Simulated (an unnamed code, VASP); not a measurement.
**InSe in two plane-wave programs**

Aim: how closely do two programs agree when they are given the same cell, functional and k mesh? The cell is taken from a series of VASP runs on this material, whose earlier steps may have relaxed, scaled or displaced it; both programs get it as it stands.

Program: the unnamed code. Level of theory: plane waves, with VASP 6.6.1 beside it; relaxation of cell and atoms at PBEsol and relaxation of cell and atoms at PBE. Results are calculated unless marked as measured.

## 1. The starting structure

The structure is hexagonal, space group P-6m2 (No. 187). Conventional cell: a = 4.012 Å, b = 4.012 Å, c = 16.853 Å, α = 90.00°, β = 90.00°, γ = 120.00°. Nearest to In lie 3 Se at 2.65 Å and 1 In at 2.78 Å. Nearest to Se lie 3 In at 2.65 Å. Se has 3 In at 2.65 Å nearest. Farther neighbours and most contacts between anions are not listed.

Structure file:

```cif
data_structure
_symmetry_space_group_name_H-M 'P-6m2'
_symmetry_Int_Tables_number 187
_cell_length_a 4.0122
_cell_length_b 4.0122
_cell_length_c 16.8532
_cell_angle_alpha 90.000
_cell_angle_beta 90.000
_cell_angle_gamma 120.000
_cell_volume 234.95
loop_
_atom_site_label
_atom_site_type_symbol
_atom_site_symmetry_multiplicity
_atom_site_Wyckoff_symbol
_atom_site_fract_x
_atom_site_fract_y
_atom_site_fract_z
_atom_site_occupancy
In1 In 2 g 0.00000 0.00000 0.08237 1
In2 In 2 i 0.66667 0.33333 0.41763 1
Se1 Se 2 g 0.00000 0.00000 0.34182 1
Se2 Se 2 h 0.33333 0.66667 0.15820 1
```

## 2. The unnamed code: relaxation of cell and atoms, PBEsol

The unnamed code runs on its default PAW (the set named soft_2) files.

The relaxed volume is the usual yardstick between codes: its relative difference is about their pressure difference at one cell divided by the bulk modulus.

Contents of input.yaml:

```yaml
crystal:
  lattice:
    - [4.0122299081, 0.0, 0.0]
    - [-2.0061149541, 3.4746930263, 0.0]
    - [0.0, 0.0, 16.8531916683]
  atoms:
    - { symbol: In, position: [0.3333333333, 0.6666666667, 0.0823725268] }
    - { symbol: In, position: [0.3333333333, 0.6666666667, 0.9176274732] }
    - { symbol: In, position: [0.0, 0.0, 0.4176347948] }
    - { symbol: In, position: [0.0, 0.0, 0.5823652052] }
    - { symbol: Se, position: [0.3333333333, 0.6666666667, 0.3418245714] }
    - { symbol: Se, position: [0.3333333333, 0.6666666667, 0.6581754286] }
    - { symbol: Se, position: [0.6666666667, 0.3333333333, 0.1582028193] }
    - { symbol: Se, position: [0.6666666667, 0.3333333333, 0.8417971807] }
hamiltonian:
  xc: pbesol
  pseudopotentials: { kind: paw }
kpoints:
  mp_grid: { grid: [6, 6, 2] }
scf:
  occupations: { method: gaussian, width: 0.03 }
relax:
  f_tol: 0.01
  max_steps: 60
  cell: { stress_tol: 0.05 }
output:
  forces: true
  stress: true
```

The run is started by

```sh
dft run input.yaml --threads 4 --pin off --max-ram 9216MiB --backend cpu --events-out ev --progress --plain --runs-dir out
```

Numbers of over 12 decimals in the logs are rounded to 6 here.

The log of the run:

```text
Engine: dft, aarch64-unknown-linux-gnu
Pseudopotentials: kind: paw
Pseudopotential: In, paw, valence charge 13, recommended cutoff 420 eV (normal), In.paw
Pseudopotential: Se, paw, valence charge 16, recommended cutoff 420 eV (normal), Se.paw
Functional definition: PBEsol
  exchange = pbesol_x
  correlation = pbesol_c
Crystal: 8 atoms, lattice volume = 234.955 Å³
Basis set: ecut = 420 eV, 4629 PW (Γ), exchange–correlation on 54×54×240 points (8 copies of the dense FFT grid, shifted against one another)
Bands: 70, of which v1, the nominal top of the filled ones, is band 58 counted from 1 (57 counted from 0)
Symmetry: 12 space group operations
Space group: P-6m2 (ITA 187), of the structure as read, at distance tolerance 6.2e-5 Å
k-points: 14 of 72 (time reversal used)
Non-local potential: In, projectors of the file, l = 0: 2, l = 1: 2, l = 2: 2, l = 3: 2
Non-local potential: Se, projectors of the file, l = 0: 2, l = 1: 2, l = 2: 3, l = 3: 1
PAW form: soft (Blöchl's): semilocal exchange-correlation on the pseudo side does not see the compensation charge
PAW frozen core: In, regenerated for the run's functional, and the local potential with it (the file was generated under x = pbe(κ = 0.804, μ = 0.219515), c = pbe(β = 0.066725))
PAW frozen core: Se, regenerated for the run's functional, and the local potential with it (the file was generated under x = pbe(κ = 0.804, μ = 0.219515), c = pbe(β = 0.066725))
PAW one-centre angular grid: In, 590 points (default); XC on 64 Gauss nodes
PAW one-centre angular grid: Se, 590 points (default); XC on 64 Gauss nodes
Initial density: superposition of atomic densities (neutral atoms: chi_scale 0, normalization atom), corrected by the library's trained network
Initial wavefunctions: pseudopotential atomic-orbital guess
Functional: x = pbesol(κ = 0.804, μ = 0.123457), c = pbesol(β = 0.046)
SCF iter   1: F=—  HF=-43802.326915 eV  |F-HF|=—  |Δ(HF+E_count)|=         —  Δρ=4.20e-3  dr2=8.63e-2  ethr=1.77e-3  ⟨swp⟩=6.1  Hψ=3888  notcnv=0  defer=6
preconditioner: auto → Resta (q_TF=auto, 2.426 Å⁻¹)  ε∞=3.3  [insulator: Δε(μ)=0.340 eV  Ē_g=13.850 eV  σ=0.030 eV  W_gap=1.00  n_scr=66 (ndim 8)  ℏωp=21.1 eV  f_vac=0.089  D(μ)=0.00/eV (n_scr^D=0)  ε∞_Penn≈3.3]
SCF iter   2: F=—  HF=-43802.307122 eV  |F-HF|=—  |Δ(HF+E_count)|=   1.98e-2  Δρ=1.40e-3  dr2=5.05e-3  ethr=7.44e-5  ⟨swp⟩=2.8  Hψ=1451  notcnv=0  defer=104
SCF iter   3: F=—  HF=-43802.306508 eV  |F-HF|=—  |Δ(HF+E_count)|=   6.14e-4  Δρ=6.22e-4  dr2=1.13e-3  ethr=4.35e-6  ⟨swp⟩=2.1  Hψ=1361  notcnv=0  defer=104
SCF iter   4: F=—  HF=-43802.306649 eV  |F-HF|=—  |Δ(HF+E_count)|=   1.41e-4  Δρ=1.77e-4  dr2=9.72e-5  ethr=9.71e-7  ⟨swp⟩=2.0  Hψ=1081  notcnv=0  defer=104
SCF iter   5: F=—  HF=-43802.306743 eV  |F-HF|=—  |Δ(HF+E_count)|=   9.44e-5  Δρ=4.23e-5  dr2=4.88e-6  ethr=8.38e-8  ⟨swp⟩=2.1  Hψ=1163  notcnv=0  defer=104
SCF iter   6: F=—  HF=-43802.306749 eV  |F-HF|=—  |Δ(HF+E_count)|=   5.94e-6  Δρ=1.22e-5  dr2=9.03e-7  ethr=4.21e-9  ⟨swp⟩=2.0  Hψ=1642  notcnv=0  defer=104
SCF iter   7: F=—  HF=-43802.306750 eV  |F-HF|=—  |Δ(HF+E_count)|=   9.61e-8  Δρ=5.19e-6  dr2=1.54e-7  ethr=7.79e-10  ⟨swp⟩=2.0  Hψ=1688  notcnv=0  defer=104
SCF iter   8: F=-43802.306750 eV  HF=-43802.306750 eV  |F-HF|=1.37e-8  |Δ(HF+E_count)|=   6.93e-8  Δρ=1.74e-6  dr2=1.00e-8  ethr=8.62e-11  ⟨swp⟩=4.0  Hψ=2920  notcnv=0
SCF 1 converged in 8 iterations: F = -43802.306750 eV  dr2 = 1.00e-8
  greatest PAW one-centre occupation: 1.000 electrons in one spin orbital (limit 2), on the Se atom at site 4 (counted from 0), in its partial waves of l = 2
relax step   1: F+E_penalty+E_count = -43802.30674961 eV  Δ(F+E_penalty+E_count) = +0.000e0 eV  max|allowed force component| = 1.964e-2 eV/Å  Δτ_max = 0.0000 Å  P = -0.081 GPa  Ω = 234.955 Å³  (8 SCF iters, dr2 threshold 1.00e-7 eV, accepted)
[...]
relax step   2: F+E_penalty+E_count = -43802.30671833 eV  Δ(F+E_penalty+E_count) = +3.128e-5 eV  max|allowed force component| = 2.626e-2 eV/Å  Δτ_max = 0.0062 Å  P = +0.074 GPa  Ω = 234.777 Å³  energy of the carried Pulay correction = +3.088e-5 eV  (6 SCF iters, dr2 threshold 2.41e-8 eV, rejected (line search))
[...]
relax step   3: F+E_penalty+E_count = -43802.30691560 eV  Δ(F+E_penalty+E_count) = -1.660e-4 eV  max|allowed force component| = 2.111e-3 eV/Å  Δτ_max = 0.0017 Å  P = +0.001 GPa  Ω = 234.741 Å³  energy of the carried Pulay correction = +3.716e-5 eV  (8 SCF iters, accepted)
[...]
relax step   4: F+E_penalty+E_count = -43802.30688484 eV  Δ(F+E_penalty+E_count) = +3.076e-5 eV  max|allowed force component| = 2.114e-3 eV/Å  Δτ_max = 0.0000 Å  P = +0.001 GPa  Ω = 234.741 Å³  stress off target by 1.81e-3 GPa  SCF on the basis re-selected at this cell (its energy is not comparable with the rows above)  (3 SCF iters)
basis re-selected at this cell: Δ(F+E_penalty+E_count) = +3.076e-5 eV, ΔP = +0.000 GPa vs the last step (what re-selecting the basis moved, of the pressure what is left beyond the Pulay correction that the steps carried, after the strain that the cell walked since its last selection, with what the two solves' SCF thresholds leave and, on support functions, any second-order correction that the steps lacked; it is no m [...]
SCF converged after 3 iterations
Free energy (F): -43802.306885 eV
Harris-Foulkes:  -43802.306885 eV  (|F-HF|=1.46e-11)
Internal energy: -43802.306885 eV  (E = F + TS)
E sigma→0 (E₀):  -43802.306885 eV
Fermi energy:    7.265181 eV
--- Per-component energies (eV) ---
  E_band       = -1846.788894
  E_kinetic    = 1446.258666
  E_local      = -15854.722535  (includes V_loc(G=0)·N_el)
  E_nonlocal   = -896.892630
  E_hartree    = 7294.802897
  E_xc         = -1265.793532
  E_vxc        = -789.982077  (∫ρ·V_xc dr)
  E_paw        = -23808.212691  (= ΣΔE_a)
  E_vpaw       = -341.054060  (= ΣTr[D̂ρ^β])
  E_aug_tail   = -0.002312  (compensation charges beyond the density's cutoff)
  E_ewald      = -10722.722159
  E_core_change = 4.977412  (= ΣΔE_core)
  E_smearing   = -0.000000  (= −TS)
  E_closure    = 0.000000  (closes the sum)
  Σ components = -43802.306885   (vs F -43802.306885, Δ=0.00e0)
--- Forces (eV/Å), atoms counted from 1 ---
  atom   1  In    -0.00000000     0.00000000    -0.00211428
  atom   2  In    -0.00000000     0.00000000     0.00211428
  atom   3  In     0.00000000    -0.00000000     0.00028199
  atom   4  In     0.00000000    -0.00000000    -0.00028199
  atom   5  Se    -0.00000000     0.00000000     0.00011320
  atom   6  Se    -0.00000000     0.00000000    -0.00011320
  atom   7  Se    -0.00000000     0.00000000    -0.00008150
  atom   8  Se    -0.00000000     0.00000000     0.00008150
  max |Σ_I F_I| component: 1.85e-17 eV/Å
--- Stress (GPa, compression-positive) ---
        0.001807       0.000000      -0.000000
        0.000000       0.001807      -0.000000
       -0.000000      -0.000000      -0.001543
  P = ⅓ Tr σ = 0.0007 GPa (0.007 kbar)
--- Relaxed structure (3 steps of the walk, 2 accepted, 1 SCFs on fresh bases) ---
  F+E_penalty+E_count = -43802.30688484 eV   max|allowed force component| = 2.114e-3 eV/Å   (the final SCF, on the basis selected at the relaxed cell)
  cell:  # Å, volume = 234.7405 Å³
    - [4.010585, 2.885561708277638e-11, 0.0]
    - [-2.005292, 3.473268, 0.0]
    - [0.0, 0.0, 16.851635]
  atoms:
    - { symbol: In, position: [0.333333, 0.666667, 0.082388] }
    - { symbol: In, position: [0.333333, 0.666667, 0.917612] }
    - { symbol: In, position: [-1.8503717076008884e-17, -3.238150488543893e-17, 0.417617] }
    - { symbol: In, position: [-1.8503717076008884e-17, -3.238150488543893e-17, 0.582383] }
    - { symbol: Se, position: [0.333333, 0.666667, 0.341913] }
    - { symbol: Se, position: [0.333333, 0.666667, 0.658087] }
    - { symbol: Se, position: [0.666667, 0.333333, 0.158101] }
    - { symbol: Se, position: [0.666667, 0.333333, 0.841899] }
```

Elapsed: 17 s, on 4 threads of Arm Neoverse V1, shared host; peak memory 0.72 GiB.

[end of part 1 of 2]

[Lines on the potential files, build, host, timing and source positions are cut from VASP's logs without a mark.]

[Logs are printed without paths, hosts, clocks, repeated set-up lines and the standing remarks that a program may print on its own settings, such as how far it seeks lower states.]

[Hosts, paths, dates, database ids (printed as entryN), source tags and the programs' standing remarks are cut or masked in the printed files.]
